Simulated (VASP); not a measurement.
# TiOs (Pm-3m) in VASP: notebook

TiOs is run at these levels: LDA; tasks: single point.

Everything below comes from runs of VASP 6.6.1. Logs are shortened: lines on timing, memory, paths and dates and some standing lists are left out, and cuts for length are marked.

## 1. The cell of the first run

It takes space group Pm-3m (No. 221, cubic). The conventional cell has a = 3.080 Å, b = 3.080 Å, c = 3.080 Å, α = 90.00°, β = 90.00°, γ = 90.00°. Ti (site symmetry m-3m) has 8 Os at 2.67 Å and 6 Ti at 3.08 Å within 3.5 Å. Within 3.5 Å of Os (site symmetry m-3m) lie 8 Ti at 2.67 Å and 6 Os at 3.08 Å.

## 2. Single point, LDA

INCAR reads:

```
  PREC = Accurate
  ENCUT = 600
  EDIFF = 1E-6
  ISMEAR = 0
  SIGMA = 0.2
  LREAL = False
  LASPH = True
  NELM = 120
  ALGO = Normal
  ISIF = 2
  LWAVE = False
  LCHARG = False
  NBANDS = 17
  GGA_COMPAT = False
```

KPOINTS reads:

```
regular mesh
0
Gamma
  8 8 8
```

POSCAR reads:

```
TiOs
1.0
    3.0800000000      0.0000000000      0.0000000000
    0.0000000000      3.0800000000      0.0000000000
    0.0000000000      0.0000000000      3.0800000000
Ti Os
1 1
Direct
    0.5000000000      0.5000000000      0.5000000000
    0.0000000000      0.0000000000      0.0000000000
```

Potentials or basis: VASP PAW LDA potentials, release 64 (Ti_sv, Os).

Command:

```
$ cat potpaw_LDA.64/Ti_sv/POTCAR potpaw_LDA.64/Os/POTCAR > POTCAR
$ mpirun -np 1 vasp_std > vasp.out
```

OUTCAR:

```text
PREC = Accurate
   ENCUT = 600
   EDIFF = 1E-6
   ISMEAR = 0
   LREAL = False
   LASPH = True
   NELM = 120
   ISIF = 2

 ion  position               nearest neighbor table
   1  0.500  0.500  0.500-   2 2.67   2 2.67   2 2.67   2 2.67   2 2.67   2 2.67   2 2.67   2 2.67

   2  0.000  0.000  0.000-   1 2.67   1 2.67   1 2.67   1 2.67   1 2.67   1 2.67   1 2.67   1 2.67

  LATTYP: Found a simple cubic cell.
 ALAT       =     3.0800000000

  Lattice vectors:

 A1 = (   3.0800000000,   0.0000000000,   0.0000000000)
 A2 = (   0.0000000000,   3.0800000000,   0.0000000000)
 A3 = (   0.0000000000,   0.0000000000,   3.0800000000)

Analysis of symmetry for initial positions (statically):
=====================================================================
 Subroutine PRICEL returns:
 Original cell was already a primitive cell.

 Routine SETGRP: Setting up the symmetry group for a
 simple cubic supercell.

 Subroutine GETGRP returns: Found 48 space group operations
 (whereof 48 operations were pure point group operations)
 out of a pool of 48 trial point group operations.

The static configuration has the point symmetry O_h .

Analysis of symmetry for dynamics (positions and initial velocities):
=====================================================================
 Subroutine PRICEL returns:
 Original cell was already a primitive cell.

 Routine SETGRP: Setting up the symmetry group for a
 simple cubic supercell.

 Subroutine GETGRP returns: Found 48 space group operations
 (whereof 48 operations were pure point group operations)
 out of a pool of 48 trial point group operations.

The dynamic configuration has the point symmetry O_h .

 Subroutine INISYM returns: Found 48 space group operations
 (whereof 48 operations are pure point group operations),
 and found     1 'primitive' translations

----------------------------------------------------------------------------------------

                                     Primitive cell

  volume of cell :      29.2181

  direct lattice vectors                    reciprocal lattice vectors
     3.080000000  0.000000000  0.000000000     0.324675325  0.000000000  0.000000000
     0.000000000  3.080000000  0.000000000     0.000000000  0.324675325  0.000000000
     0.000000000  0.000000000  3.080000000     0.000000000  0.000000000  0.324675325

  length of vectors
     3.080000000  3.080000000  3.080000000     0.324675325  0.324675325  0.324675325

  position of ions in fractional coordinates (direct lattice)
     0.500000000  0.500000000  0.500000000
     0.000000000  0.000000000  0.000000000

  ion indices of the primitive-cell ions
   primitive index   ion index
                 1           1
                 2           2

----------------------------------------------------------------------------------------

 KPOINTS: regular mesh

Automatic generation of k-mesh.
 Grid dimensions read from file:
 generate k-points for:    8    8    8

 Generating k-lattice:

  Cartesian coordinates                     Fractional coordinates (reciprocal lattice)
     0.040584416  0.000000000  0.000000000     0.125000000  0.000000000  0.000000000
     0.000000000  0.040584416  0.000000000     0.000000000  0.125000000  0.000000000
     0.000000000  0.000000000  0.040584416     0.000000000  0.000000000  0.125000000

  Length of vectors
     0.040584416  0.040584416  0.040584416

  Shift w.r.t. Gamma in fractional coordinates (k-lattice)
     0.000000000  0.000000000  0.000000000

 Subroutine IBZKPT returns following result:
 ===========================================

 Found     35 irreducible k-points:

 Following reciprocal coordinates:
            Coordinates               Weight
  0.000000  0.000000  0.000000      1.000000
  0.125000  0.000000  0.000000      6.000000
  0.250000  0.000000  0.000000      6.000000
  0.375000  0.000000  0.000000      6.000000
  0.500000  0.000000  0.000000      3.000000
  0.125000  0.125000  0.000000     12.000000
[... 16 lines left out ...]
  0.375000  0.375000  0.125000     24.000000
  0.500000  0.375000  0.125000     24.000000
 [... further k-points ...]
   k-points           NKPTS =     35   k-points in BZ     NKDIM =     35   number of bands    NBANDS=     17
   number of dos      NEDOS =    301   number of ions     NIONS =      2
   total plane-waves  NPLWV =  21952
   dimension x,y,z NGX =    28 NGY =   28 NGZ =   28
   dimension x,y,z NGXF=    56 NGYF=   56 NGZF=   56
   ions per type =               1   1
   NGX,Y,Z   is equivalent  to a cutoff of  15.11, 15.11, 15.11 a.u.
   NGXF,Y,Z  is equivalent  to a cutoff of  30.23, 30.23, 30.23 a.u.
 SYSTEM =  unknown system
   PREC   = accura    normal or accurate (medium, high low for compatibility)
   ISTART =      0    job   : 0-new  1-cont  2-samecut
   ICHARG =      2    charge: 1-file 2-atom 10-const
   ISPIN  =      1    spin polarized calculation?
   LNONCOLLINEAR =      F non collinear calculations
   LSORBIT =      F    spin-orbit coupling
   LASPH  =      T    aspherical Exc in radial PAW
   ENCUT  =  600.0 eV  44.10 Ry    6.64 a.u.   6.15  6.15  6.15*2*pi/ulx,y,z
   NELM   =    120;   NELMIN=  2; NELMDL= -5     # of ELM steps
   EDIFF  = 0.1E-05   stopping-criterion for ELM
   LREAL  =      F    real-space projection
   EDIFFG = 0.1E-04   stopping-criterion for IOM
   NSW    =      0    number of steps for IOM
   IBRION =     -1    ionic relax: 0-MD 1-quasi-New 2-CG
   NFREE  =      0    steps in history (QN), initial steepest desc. (CG)
   ISIF   =      2    stress and relaxation
   ISYM   =      2    0-nonsym 1-usesym 2-fastsym
   POTIM  = 0.5000    time-step for ionic-motion
   TEBEG  =    0.0;   TEEND  =   0.0 temperature during run
   PSTRESS=    0.0 pullay stress
   NELECT =      20.0000    total number of electrons
   NUPDOWN=      -1.0000    fix difference up-down
   EMIN   =  10.00;   EMAX   =-10.00  energy-range for DOS
   EFERMI =   0.00;   METHOD = LEGACY
   ISMEAR =     0;   SIGMA  =   0.20  broadening in eV -4-tet -1-fermi 0-gaus
   EFERMI_NEDOS =   21; number of points for ismear=-14 and -15
   IALGO  =     38    algorithm
   IMIX   =      4    mixing-type and parameters
     AMIX     =   0.40;   BMIX     =  1.00
     AMIX_MAG =   1.60;   BMIX_MAG =  1.00
  volume/ion in A,a.u.               =      14.61        98.59
  Fermi-wavevector in a.u.,A,eV,Ry     =   1.442782  2.726463 28.322167  2.081621
  Thomas-Fermi vector in A             =   2.561264
   LORBIT       =      0    0 simple, 1 ext, 2 COOP (PROOUT), +10 PAW based schemes
   GGA     = CA    functional components
   LHFCALC =     F    Hartree Fock is set to
   AEXX    =    0.0000 exact exchange contribution
   IVDW    =     0    specifies the selected vdW correction
   LEPSILON=     F    determine dielectric tensor
   LRPA    =     F    only Hartree local field effects (RPA)
 non-spin polarized calculation
 Gauss-broadening in eV      SIGMA  =   0.20
  energy-cutoff  :      600.00
  volume of cell :       29.22
 maximum number of plane-waves:       992
 NGX is ok and might be reduce to    28
   NGX = 13   NGY = 13   NGZ = 13

 number of electron      19.9999996 magnetization

 Free energy of the ion-electron system (eV)
  ---------------------------------------------------
  ext. energy  EPLUGINS =         0.00000000
  ---------------------------------------------------
  free energy    TOTEN  =       -22.65915211 eV

  energy without entropy =      -22.64897298  energy(sigma->0) =      -22.65406254

 E-fermi :   9.3770     XC(G=0): -13.3158

 val. band max:        9.1896223268   @ k =   0.5000   0.1250   0.0000
 cond. band min:       9.4523758362   @ k =   0.3750   0.1250   0.0000
 fundamental gap:      0.2627535094
 Fermi energy:         9.3769507740

 k-point     1 :       0.0000    0.0000    0.0000
  band No.  band energies     occupation
      1     -47.0535      2.00000
      2     -23.5793      2.00000
      3     -23.5793      2.00000
      4     -23.5793      2.00000
      5       0.8065      2.00000
      6       3.9744      2.00000
[... 9 lines left out ...]
     16      18.2874      0.00000
     17      18.2874      0.00000

 k-point     2 :       0.1250    0.0000    0.0000
  band No.  band energies     occupation
      1     -47.0494      2.00000
      2     -23.6170      2.00000
      3     -23.5784      2.00000
      4     -23.5784      2.00000
      5       1.1441      2.00000
      6       4.1345      2.00000
[... 9 lines left out ...]
     16      17.1444      0.00000
     17      19.3338      0.00000

 k-point     3 :       0.2500    0.0000    0.0000
  band No.  band energies     occupation
      1     -47.0397      2.00000
      2     -23.7069      2.00000
      3     -23.5762      2.00000
      4     -23.5762      2.00000
      5       2.0609      2.00000
      6       4.5876      2.00000
[... 9 lines left out ...]
     16      14.9720      0.00000
     17      21.5997      0.00000

 k-point     4 :       0.3750    0.0000    0.0000
  band No.  band energies     occupation
      1     -47.0299      2.00000
      2     -23.7957      2.00000
      3     -23.5740      2.00000
      4     -23.5740      2.00000
      5       3.2112      2.00000
      6       5.2105      2.00000
[... 9 lines left out ...]
     16      13.2721      0.00000
     17      24.1750      0.00000
[... 343 lines left out ...]
      1     -47.0139      2.00000
      2     -23.7989      2.00000
      3     -23.6729      2.00000
      4     -23.5918      2.00000
      5       4.3645      2.00000
      6       4.9039      2.00000
[... 9 lines left out ...]
     16      13.5860      0.00000
     17      20.2565      0.00000

 k-point    23 :       0.3750    0.3750    0.1250
  band No.  band energies     occupation
      1     -47.0103      2.00000
      2     -23.7559      2.00000
      3     -23.7464      2.00000
      4     -23.5874      2.00000
      5       4.1523      2.00000
      6       4.6347      2.00000
[... 9 lines left out ...]
     16      15.0879      0.00000
     17      18.2681      0.00000

 k-point    24 :       0.5000    0.3750    0.1250
  band No.  band energies     occupation
      1     -47.0074      2.00000
      2     -23.7816      2.00000
      3     -23.7448      2.00000
      4     -23.5843      2.00000
      5       4.2155      2.00000
      6       4.3764      2.00000
[... 9 lines left out ...]
     16      14.1422      0.00000
     17      18.1645      0.00000

 [... further k-points ...]

------------------------ aborting loop because EDIFF is reached ----------------------------------------

  FORCE on cell =-STRESS in cart. coord.  units (eV):
  Direction    XX          YY          ZZ          XY          YZ          ZX
  --------------------------------------------------------------------------------------
  -------------------------------------------------------------------------------------
  Total       -1.8295101     -1.8295101     -1.8295101      0.0000000      0.0000000     -0.0000000
  in kB     -100.3213238   -100.3213238   -100.3213238      0.0000000      0.0000000     -0.0000000
  external PRESSURE =    -100.3213238 kB  Pullay stress =       0.0000000 kB

 VOLUME and BASIS-vectors are now :
 -----------------------------------------------------------------------------
  energy-cutoff  :      600.00
  volume of cell :       29.22
      direct lattice vectors                 reciprocal lattice vectors
     3.080000000  0.000000000  0.000000000     0.324675325  0.000000000  0.000000000
     0.000000000  3.080000000  0.000000000     0.000000000  0.324675325  0.000000000
     0.000000000  0.000000000  3.080000000     0.000000000  0.000000000  0.324675325

 POSITION                                       TOTAL-FORCE (eV/Angst)
 -----------------------------------------------------------------------------------
      1.54000      1.54000      1.54000         0.000000      0.000000      0.000000
      0.00000      0.00000      0.00000         0.000000      0.000000      0.000000
 -----------------------------------------------------------------------------------
    total drift:                                0.000000      0.000000      0.000000

  FREE ENERGIE OF THE ION-ELECTRON SYSTEM (eV)
  ---------------------------------------------------
  free  energy   TOTEN  =       -22.6591521064 eV

  energy  without entropy=      -22.6489729782  energy(sigma->0) =      -22.65406254
```

Run time: 16 s. Hardware: 1 thread of AMD EPYC 7R13 (Zen 3), shared host; peak memory 0.13 GiB.

Results:

```
Free energy            : -22.6592 eV
Pressure               : -10.0 GPa
Band gap on the k mesh : zero (bands 10 and 11 overlap by 1.39 eV)
```

Caveat: the cell stands under tension; spin-orbit coupling is left out, which moves the levels of the heavy elements.

## 3. Single point, LDA

INCAR reads:

```
  PREC = Accurate
  ENCUT = 600
  EDIFF = 1E-6
  ISMEAR = 0
  SIGMA = 0.1
  LREAL = F
  LASPH = T
  NELM = 120
  ALGO = Normal
  ISIF = 2
  LWAVE = F
  LCHARG = F
  GGA = CA
  NBANDS = 17
  GGA_COMPAT = F
```

KPOINTS reads:

```
Automatic mesh
0
Gamma
  8 8 8
```

POSCAR is that of step 2.

Potentials or basis: VASP PAW LDA potentials, release 64 (Ti_sv, Os).

Command:

```
$ cat potpaw_LDA.64/Ti_sv/POTCAR potpaw_LDA.64/Os/POTCAR > POTCAR
$ mpirun -np 1 vasp_std > vasp.out
```

It took 16 s on 1 thread of AMD EPYC 7R13 (Zen 3), shared host; peak memory 0.13 GiB.

The run converged. Its results:

* Free energy: -22.6552 eV
* Pressure: -10.1 GPa
* Band gap on the k mesh: zero (bands 10 and 11 overlap by 1.39 eV)

Levels at points of the mesh, in eV from the Fermi level:
| k point | band 6 | band 7 | band 8 | band 9 | band 10 | band 11 | band 12 | band 13 | band 14 | band 15 |
| --- | --- | --- | --- | --- | --- | --- | --- | --- | --- | --- |
| (0.00, 0.00, 0.00) | -5.44 | -5.44 | -1.51 | -1.51 | -1.51 | 1.64 | 1.64 | 3.50 | 3.50 | 3.50 |
| (0.50, 0.00, 0.00) | -3.83 | -3.50 | -1.79 | -1.79 | -1.05 | -0.28 | 0.49 | 0.49 | 1.76 | 1.77 |
| (0.50, 0.50, 0.00) | -5.46 | -3.33 | -3.33 | 0.86 | 0.86 | 0.91 | 0.99 | 1.95 | 2.72 | 4.05 |
| (0.50, 0.50, 0.50) | -3.80 | -3.80 | -1.70 | -1.70 | -1.70 | 1.10 | 1.10 | 2.79 | 2.79 | 6.54 |

Caveat: the cell stands under tension; spin-orbit coupling is left out, which moves the levels of the heavy elements.

The gap in the log of VASP goes by the Fermi energy; the results here count the filled bands.